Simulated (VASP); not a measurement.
# Si16CO in VASP: a series of runs, part 2 of 2

VASP 6.6.1. The steps go on from the part before.

### Step 3. Single point, PBE+D3(BJ)

INCAR

```
PREC = Accurate ; ENCUT = 520
EDIFF = 1E-6 ; ISMEAR = 0
SIGMA = 0.05 ; LREAL = F
LASPH = T ; NELM = 120
ALGO = Normal ; ISIF = 2
LWAVE = F ; LCHARG = F
LDIPOL = T ; IDIPOL = 3
DIPOL = 0.5 0.5 0.298 ; GGA = PE
IVDW = 12 ; NBANDS = 52
GGA_COMPAT = F ; NELMDL = -8
```

KPOINTS

```
Automatic mesh
0
Gamma
  4 4 1
```

POSCAR

```
Si16CO
1.0
    7.6310340394      0.0000000000      0.0000000000
    0.0000000000      6.3129357895      0.0000000000
    0.0000000000      0.0000000000     23.0818711397
Si O C
16 1 1
Direct
    0.0000000000      0.9369021388      0.1732961759
    0.5000000000      0.9369021388      0.1732961759
    0.0000000000      0.5630978612      0.1732961759
    0.5000000000      0.5630978612      0.1732961759
    0.2500000000      0.4369021388      0.2210152226
    0.7500000000      0.4369021388      0.2210152226
    0.2500000000      0.0630978612      0.2210152226
    0.7500000000      0.0630978612      0.2210152226
    0.2500000000      0.9332664454      0.3170352467
    0.7500000000      0.9332664454      0.3170352467
    0.2500000000      0.5667335546      0.3170352467
    0.7500000000      0.5667335546      0.3170352467
    0.0000000000      0.4266292815      0.3566379472
    0.5000000000      0.4266292815      0.3566379472
    0.0000000000      0.0733707185      0.3566379472
    0.5000000000      0.0733707185      0.3566379472
    0.2500000000      1.1766292815      0.5169369098
    0.2500000000      1.1766292815      0.5667595604
```

Potentials or basis: VASP PAW PBE potentials, release 64 (Si, O, C).

Command:

```console
$ cat potpaw_PBE.64/Si/POTCAR potpaw_PBE.64/O/POTCAR potpaw_PBE.64/C/POTCAR > POTCAR
$ mpirun -np 1 vasp_std > vasp.out
```

OUTCAR:

```text
PREC = Accurate
   ENCUT = 520
   EDIFF = 1E-6
   ISMEAR = 0
   LREAL = F
   LASPH = T
   NELM = 120
   ISIF = 2
   GGA = PE
   IVDW = 12
   NELMDL = -8
 IVDW          = 12

 ion  position               nearest neighbor table
   1  0.000  0.937  0.173-   7 2.34   8 2.34   3 2.36
   2  0.500  0.937  0.173-   7 2.34   8 2.34   4 2.36
   3  0.000  0.563  0.173-   5 2.34   6 2.34   1 2.36
   4  0.500  0.563  0.173-   5 2.34   6 2.34   2 2.36
   5  0.250  0.437  0.221-   3 2.34   4 2.34   7 2.36  11 2.36
   6  0.750  0.437  0.221-   3 2.34   4 2.34   8 2.36  12 2.36
   7  0.250  0.063  0.221-   1 2.34   2 2.34   5 2.36   9 2.36
   8  0.750  0.063  0.221-   1 2.34   2 2.34   6 2.36  10 2.36
   9  0.250  0.933  0.317-  15 2.29  16 2.29  11 2.31   7 2.36
  10  0.750  0.933  0.317-  15 2.29  16 2.29  12 2.31   8 2.36
  11  0.250  0.567  0.317-  13 2.29  14 2.29   9 2.31   5 2.36
  12  0.750  0.567  0.317-  13 2.29  14 2.29  10 2.31   6 2.36
  13  0.000  0.427  0.357-  15 2.23  12 2.29  11 2.29
  14  0.500  0.427  0.357-  16 2.23  12 2.29  11 2.29
  15  0.000  0.073  0.357-  13 2.23  10 2.29   9 2.29
  16  0.500  0.073  0.357-  14 2.23  10 2.29   9 2.29
  17  0.250  0.177  0.517-  18 1.15
  18  0.250  0.177  0.567-  17 1.15

  LATTYP: Found a simple orthorhombic cell.
 ALAT       =     6.3129357895
 B/A-ratio  =     1.2087932293
 C/A-ratio  =     3.6562816270

  Lattice vectors:

 A1 = (   0.0000000000,  -6.3129357895,   0.0000000000)
 A2 = (   7.6310340394,   0.0000000000,   0.0000000000)
 A3 = (   0.0000000000,   0.0000000000,  23.0818711397)

Analysis of symmetry for initial positions (statically):
=====================================================================
 Subroutine PRICEL returns:
 Original cell was already a primitive cell.

 Routine SETGRP: Setting up the symmetry group for a
 simple orthorhombic supercell.

 Subroutine GETGRP returns: Found  2 space group operations
 (whereof  1 operations were pure point group operations)
 out of a pool of  8 trial point group operations.

The static configuration has the point symmetry C_1 .
 The point group associated with its full space group is C_1h.

Analysis of symmetry for dynamics (positions and initial velocities):
=====================================================================
 Subroutine PRICEL returns:
 Original cell was already a primitive cell.

 Routine SETGRP: Setting up the symmetry group for a
 simple orthorhombic supercell.

 Subroutine GETGRP returns: Found  2 space group operations
 (whereof  1 operations were pure point group operations)
 out of a pool of  8 trial point group operations.

The dynamic configuration has the point symmetry C_1 .
 The point group associated with its full space group is C_1h.

 Subroutine INISYM returns: Found  2 space group operations
 (whereof  1 operations are pure point group operations),
 and found     1 'primitive' translations

----------------------------------------------------------------------------------------

                                     Primitive cell

  volume of cell :    1111.9513

  direct lattice vectors                    reciprocal lattice vectors
     7.631034039  0.000000000  0.000000000     0.131043840  0.000000000  0.000000000
     0.000000000  6.312935790  0.000000000     0.000000000  0.158404906  0.000000000
     0.000000000  0.000000000 23.081871140     0.000000000  0.000000000  0.043324044

  length of vectors
     7.631034039  6.312935790 23.081871140     0.131043840  0.158404906  0.043324044
[... 86 lines left out ...]
   NGXF,Y,Z  is equivalent  to a cutoff of  26.14, 25.28, 25.93 a.u.
 SYSTEM =  unknown system
   PREC   = accura    normal or accurate (medium, high low for compatibility)
   ISTART =      0    job   : 0-new  1-cont  2-samecut
   ICHARG =      2    charge: 1-file 2-atom 10-const
   ISPIN  =      1    spin polarized calculation?
   LNONCOLLINEAR =      F non collinear calculations
   LSORBIT =      F    spin-orbit coupling
   LASPH  =      T    aspherical Exc in radial PAW
   ENCUT  =  520.0 eV  38.22 Ry    6.18 a.u.  14.19 11.74 42.92*2*pi/ulx,y,z
   NELM   =    120;   NELMIN=  2; NELMDL= -8     # of ELM steps
   EDIFF  = 0.1E-05   stopping-criterion for ELM
   LREAL  =      F    real-space projection
   EDIFFG = 0.1E-04   stopping-criterion for IOM
   NSW    =      0    number of steps for IOM
   IBRION =     -1    ionic relax: 0-MD 1-quasi-New 2-CG
   NFREE  =      0    steps in history (QN), initial steepest desc. (CG)
   ISIF   =      2    stress and relaxation
   ISYM   =      2    0-nonsym 1-usesym 2-fastsym
   POTIM  = 0.5000    time-step for ionic-motion
   TEBEG  =    0.0;   TEEND  =   0.0 temperature during run
   PSTRESS=    0.0 pullay stress
   NELECT =      74.0000    total number of electrons
   NUPDOWN=      -1.0000    fix difference up-down
   EMIN   =  10.00;   EMAX   =-10.00  energy-range for DOS
   EFERMI =   0.00;   METHOD = LEGACY
   ISMEAR =     0;   SIGMA  =   0.05  broadening in eV -4-tet -1-fermi 0-gaus
   EFERMI_NEDOS =   21; number of points for ismear=-14 and -15
   IALGO  =     38    algorithm
   IMIX   =      4    mixing-type and parameters
     AMIX     =   0.40;   BMIX     =  1.00
     AMIX_MAG =   1.60;   BMIX_MAG =  1.00
  volume/ion in A,a.u.               =      61.78       416.88
  Fermi-wavevector in a.u.,A,eV,Ry     =   0.663422  1.253687  5.988323  0.440129
  Thomas-Fermi vector in A             =   1.736797
   LORBIT       =      0    0 simple, 1 ext, 2 COOP (PROOUT), +10 PAW based schemes
   GGA     = PE    functional components
   LHFCALC =     F    Hartree Fock is set to
   AEXX    =    0.0000 exact exchange contribution
   IVDW    =    12    specifies the selected vdW correction
   LEPSILON=     F    determine dielectric tensor
   LRPA    =     F    only Hartree local field effects (RPA)
 non-spin polarized calculation
 Gauss-broadening in eV      SIGMA  =   0.05
  energy-cutoff  :      520.00
  volume of cell :     1111.95
 maximum number of plane-waves:     29992
 NGX is ok and might be reduce to    60
   NGX = 29   NGY = 23   NGZ = 85

 dipolmoment           0.000000      0.000000      0.000001 electrons x Angstroem

 number of electron      74.0000003 magnetization

 dipolmoment           0.000000      0.000000     -0.009855 electrons x Angstroem

 Free energy of the ion-electron system (eV)
  ---------------------------------------------------
  ext. energy  EPLUGINS =         0.00000000
  ---------------------------------------------------
  free energy    TOTEN  =       -93.55725513 eV

  energy without entropy =      -93.55259111  energy(sigma->0) =      -93.55492312

 E-fermi :  -1.5018     XC(G=0):  -3.7250

 val. band max:       -1.5540405989   @ k =   0.0000   0.2500   0.0000
 cond. band min:      -1.4551633649   @ k =   0.2500   0.5000   0.0000
 fundamental gap:      0.0988772340
 Fermi energy:        -1.5018196192

 k-point     1 :       0.0000    0.0000    0.0000
  band No.  band energies     occupation
      1     -26.1149      2.00000
      2     -13.1582      2.00000
      3     -11.8432      2.00000
      4     -11.4665      2.00000
      5     -11.0271      2.00000
      6     -10.7916      2.00000
[... 457 lines left out ...]
     48       1.8598      0.00000
     49       1.8825      0.00000
 [bands above 49 left out]

------------------------ aborting loop because EDIFF is reached ----------------------------------------

 vacuum level on the upper side and lower side of the slab       (xc-potential included)        -0.116        -0.076

 Edisp (eV)   -4.24406

 E8    (eV) :    -1.8313

  FORCE on cell =-STRESS in cart. coord.  units (eV):
  Direction    XX          YY          ZZ          XY          YZ          ZX
  --------------------------------------------------------------------------------------
  -------------------------------------------------------------------------------------
  Total       3.68173    -2.07213    -4.29952     0.00000    -0.00153     0.00000
  in kB       5.30490    -2.98567    -6.19504     0.00000    -0.00220     0.00000
  external pressure =       -1.29 kB  Pullay stress =        0.00 kB

 VOLUME and BASIS-vectors are now :
 -----------------------------------------------------------------------------
  energy-cutoff  :      520.00
  volume of cell :     1111.95
      direct lattice vectors                 reciprocal lattice vectors
     7.631034039  0.000000000  0.000000000     0.131043840  0.000000000  0.000000000
     0.000000000  6.312935790  0.000000000     0.000000000  0.158404906  0.000000000
     0.000000000  0.000000000 23.081871140     0.000000000  0.000000000  0.043324044

 POSITION                                       TOTAL-FORCE (eV/Angst)
 -----------------------------------------------------------------------------------
      0.00000      5.91460      4.00000        -0.000249     -0.775678      0.625831
      3.81552      5.91460      4.00000         0.000249     -0.775678      0.625831
      0.00000      3.55480      4.00000         0.000624      0.775918      0.627524
      3.81552      3.55480      4.00000        -0.000624      0.775918      0.627524
      1.90776      2.75814      5.10144         0.000000      0.013984     -0.590385
      5.72328      2.75814      5.10144         0.000000      0.013693     -0.590607
[... 10 lines left out ...]
      1.90776      1.11505     11.93187         0.000000     -0.001323      0.708560
      1.90776      1.11505     13.08187         0.000000      0.000990     -0.744861
 -----------------------------------------------------------------------------------
    total drift:                                0.000000     -0.000194     -0.001288

  FREE ENERGIE OF THE ION-ELECTRON SYSTEM (eV)
  ---------------------------------------------------
  free  energy   TOTEN  =       -97.8013166097 eV

  energy  without entropy=      -97.7966525902  energy(sigma->0) =      -97.79898460

 vacuum level on the upper side and lower side of the slab         3.101         3.150
```

Run time: 23 min. Hardware: 1 thread of Oxide Virtual Turin-like, shared host; peak memory 1.1 GiB.

What came out:

```
Free energy                : -97.8013 eV
Largest force              : 0.998 eV/Å
Band gap on the k mesh     : zero (bands 37 and 38 overlap by 0.36 eV)
Dispersion energy per atom : -0.236 eV
```

Forces on the atoms (eV/Å):
```
Si   0.000 -0.776  0.626
Si   0.000 -0.776  0.626
Si   0.001  0.776  0.628
Si  -0.001  0.776  0.628
Si   0.000  0.014 -0.590
Si   0.000  0.014 -0.591
Si   0.000 -0.013 -0.589
Si   0.000 -0.014 -0.589
Si   0.000 -0.004  0.003
Si   0.000 -0.001 -0.004
Si   0.000  0.002 -0.002
Si   0.000  0.001 -0.004
Si  -0.001 -0.067 -0.024
Si   0.001 -0.067 -0.024
Si   0.000  0.067 -0.027
Si   0.000  0.067 -0.027
O    0.000 -0.001  0.709
C    0.000  0.001 -0.745
```

### Step 4. Single point, PBE+D3(BJ)

INCAR

```
ALGO = Normal ; DIPOL = 0.5 0.5 0.298
EDIFF = 1E-6 ; ENCUT = 520
GGA = PE ; GGA_COMPAT = F
IDIPOL = 3 ; ISIF = 2
ISMEAR = 0 ; IVDW = 12
LASPH = T ; LCHARG = T
LDIPOL = T ; LELF = T
LREAL = F ; LVACPOTAV = T
LVHAR = T ; LWAVE = F
NBANDS = 52 ; NELM = 120
NELMDL = -8 ; PREC = Accurate
SIGMA = 0.05
```

KPOINTS

```
k-points
0
Gamma
  4 4 1
```

POSCAR: that of step 3 with these lines changed.

```diff
@@ -24,3 +24,3 @@
     0.5000000000      0.0733707185      0.3566379472
-    0.2500000000      1.1766292815      0.5169369098
-    0.2500000000      1.1766292815      0.5667595604
+    0.2500000000      0.6766292815      0.5169369098
+    0.2500000000      0.6766292815      0.5667595604
```

Potentials or basis: VASP PAW PBE potentials, release 64 (Si, O, C).

Command:

```console
$ cat potpaw_PBE.64/Si/POTCAR potpaw_PBE.64/O/POTCAR potpaw_PBE.64/C/POTCAR > POTCAR
$ mpirun -np 1 vasp_std > vasp.out
```

OUTCAR:

```text
EDIFF = 1E-6
   ENCUT = 520
   GGA = PE
   ISIF = 2
   ISMEAR = 0
   IVDW = 12
   LASPH = T
   LREAL = F
   NELM = 120
   NELMDL = -8
   PREC = Accurate
 IVDW          = 12

 ion  position               nearest neighbor table
   1  0.000  0.937  0.173-   7 2.34   8 2.34   3 2.36
   2  0.500  0.937  0.173-   7 2.34   8 2.34   4 2.36
   3  0.000  0.563  0.173-   5 2.34   6 2.34   1 2.36
   4  0.500  0.563  0.173-   5 2.34   6 2.34   2 2.36
   5  0.250  0.437  0.221-   3 2.34   4 2.34   7 2.36  11 2.36
   6  0.750  0.437  0.221-   3 2.34   4 2.34   8 2.36  12 2.36
   7  0.250  0.063  0.221-   1 2.34   2 2.34   5 2.36   9 2.36
   8  0.750  0.063  0.221-   1 2.34   2 2.34   6 2.36  10 2.36
   9  0.250  0.933  0.317-  15 2.29  16 2.29  11 2.31   7 2.36
[... 706 lines left out ...]
  external pressure =       -1.34 kB  Pullay stress =        0.00 kB

 VOLUME and BASIS-vectors are now :
 -----------------------------------------------------------------------------
  energy-cutoff  :      520.00
  volume of cell :     1111.95
      direct lattice vectors                 reciprocal lattice vectors
     7.631034039  0.000000000  0.000000000     0.131043840  0.000000000  0.000000000
     0.000000000  6.312935790  0.000000000     0.000000000  0.158404906  0.000000000
     0.000000000  0.000000000 23.081871140     0.000000000  0.000000000  0.043324044

 POSITION                                       TOTAL-FORCE (eV/Angst)
 -----------------------------------------------------------------------------------
      0.00000      5.91460      4.00000         0.000251     -0.778279      0.627344
      3.81552      5.91460      4.00000        -0.000251     -0.778279      0.627344
      0.00000      3.55480      4.00000        -0.000521      0.778236      0.626145
      3.81552      3.55480      4.00000         0.000521      0.778236      0.626145
      1.90776      2.75814      5.10144         0.000000      0.014171     -0.586353
      5.72328      2.75814      5.10144         0.000000      0.014086     -0.588466
[... 10 lines left out ...]
      1.90776      4.27152     11.93187         0.000000      0.001099      0.699675
      1.90776      4.27152     13.08187         0.000000     -0.000934     -0.746544
 -----------------------------------------------------------------------------------
    total drift:                                0.000000     -0.000197     -0.001236

  FREE ENERGIE OF THE ION-ELECTRON SYSTEM (eV)
  ---------------------------------------------------
  free  energy   TOTEN  =       -97.8020090678 eV

  energy  without entropy=      -97.7973872432  energy(sigma->0) =      -97.79969816

 vacuum level on the upper side and lower side of the slab         3.200         3.224
```

OSZICAR:

```text
N       E                     dE             d eps       ncg     rms          rms(c)
DAV:   1     0.426165136187E+03    0.42617E+03   -0.23267E+04   944   0.102E+03
DAV:   2    -0.348401343576E+02   -0.46101E+03   -0.44809E+03  1332   0.191E+02
DAV:   3    -0.946269408989E+02   -0.59787E+02   -0.59205E+02  1156   0.679E+01
[... 19 lines left out ...]
DAV:  23    -0.935622263395E+02   -0.27543E-04   -0.13422E-06   984   0.294E-03    0.189E-03
DAV:  24    -0.935622407435E+02   -0.14404E-04   -0.10556E-06   876   0.260E-03    0.156E-03
DAV:  25    -0.935622440216E+02   -0.32781E-05   -0.20199E-07   776   0.127E-03    0.598E-04
DAV:  26    -0.935622454713E+02   -0.14497E-05   -0.86575E-08   716   0.817E-04    0.539E-04
DAV:  27    -0.935622460282E+02   -0.55695E-06   -0.44372E-08   712   0.607E-04
   1 F= -.97802009E+02 E0= -.97799698E+02  d E =-.462182E-02
```

stdout:

```text
POSCAR found type information on POSCAR SiO C
 POSCAR found :  3 types and      18 ions
 scaLAPACK will be used
 -----------------------------------------------------------------------------
[... 26 lines left out ...]
|     Did not find any points to average over, which means that no vacuum     |
|     field-free region was found. Please increase the size of  your cell     |
|     in the dimension of the dipole correction to obtain accurate            |
|     workfunction values.                                                    |
|                                                                             |
 -----------------------------------------------------------------------------
```

Run time: 23 min. Hardware: 1 thread of Oxide Virtual Turin-like, shared host; peak memory 1.1 GiB.

Results:

| Item | Value |
| --- | --- |
| Free energy | -97.8020 eV |
| Largest force | 1.000 eV/Å |
| Band gap on the k mesh | zero (bands 37 and 38 overlap by 0.35 eV) |
| Dispersion energy per atom | -0.236 eV |

Forces in eV/Å, atoms in the order of the input:
```
Si   0.000 -0.778  0.627
Si   0.000 -0.778  0.627
Si  -0.001  0.778  0.626
Si   0.001  0.778  0.626
Si   0.000  0.014 -0.586
Si   0.000  0.014 -0.588
Si   0.000 -0.015 -0.588
Si   0.000 -0.014 -0.589
Si   0.000 -0.003 -0.001
Si   0.000 -0.002 -0.002
Si   0.000  0.004  0.002
Si   0.000  0.002 -0.002
Si   0.004 -0.067 -0.027
Si  -0.004 -0.067 -0.027
Si   0.003  0.067 -0.025
Si  -0.003  0.067 -0.025
O    0.000  0.001  0.700
C    0.000 -0.001 -0.747
```

The gap in the log of VASP goes by the Fermi energy; the results here count the filled bands.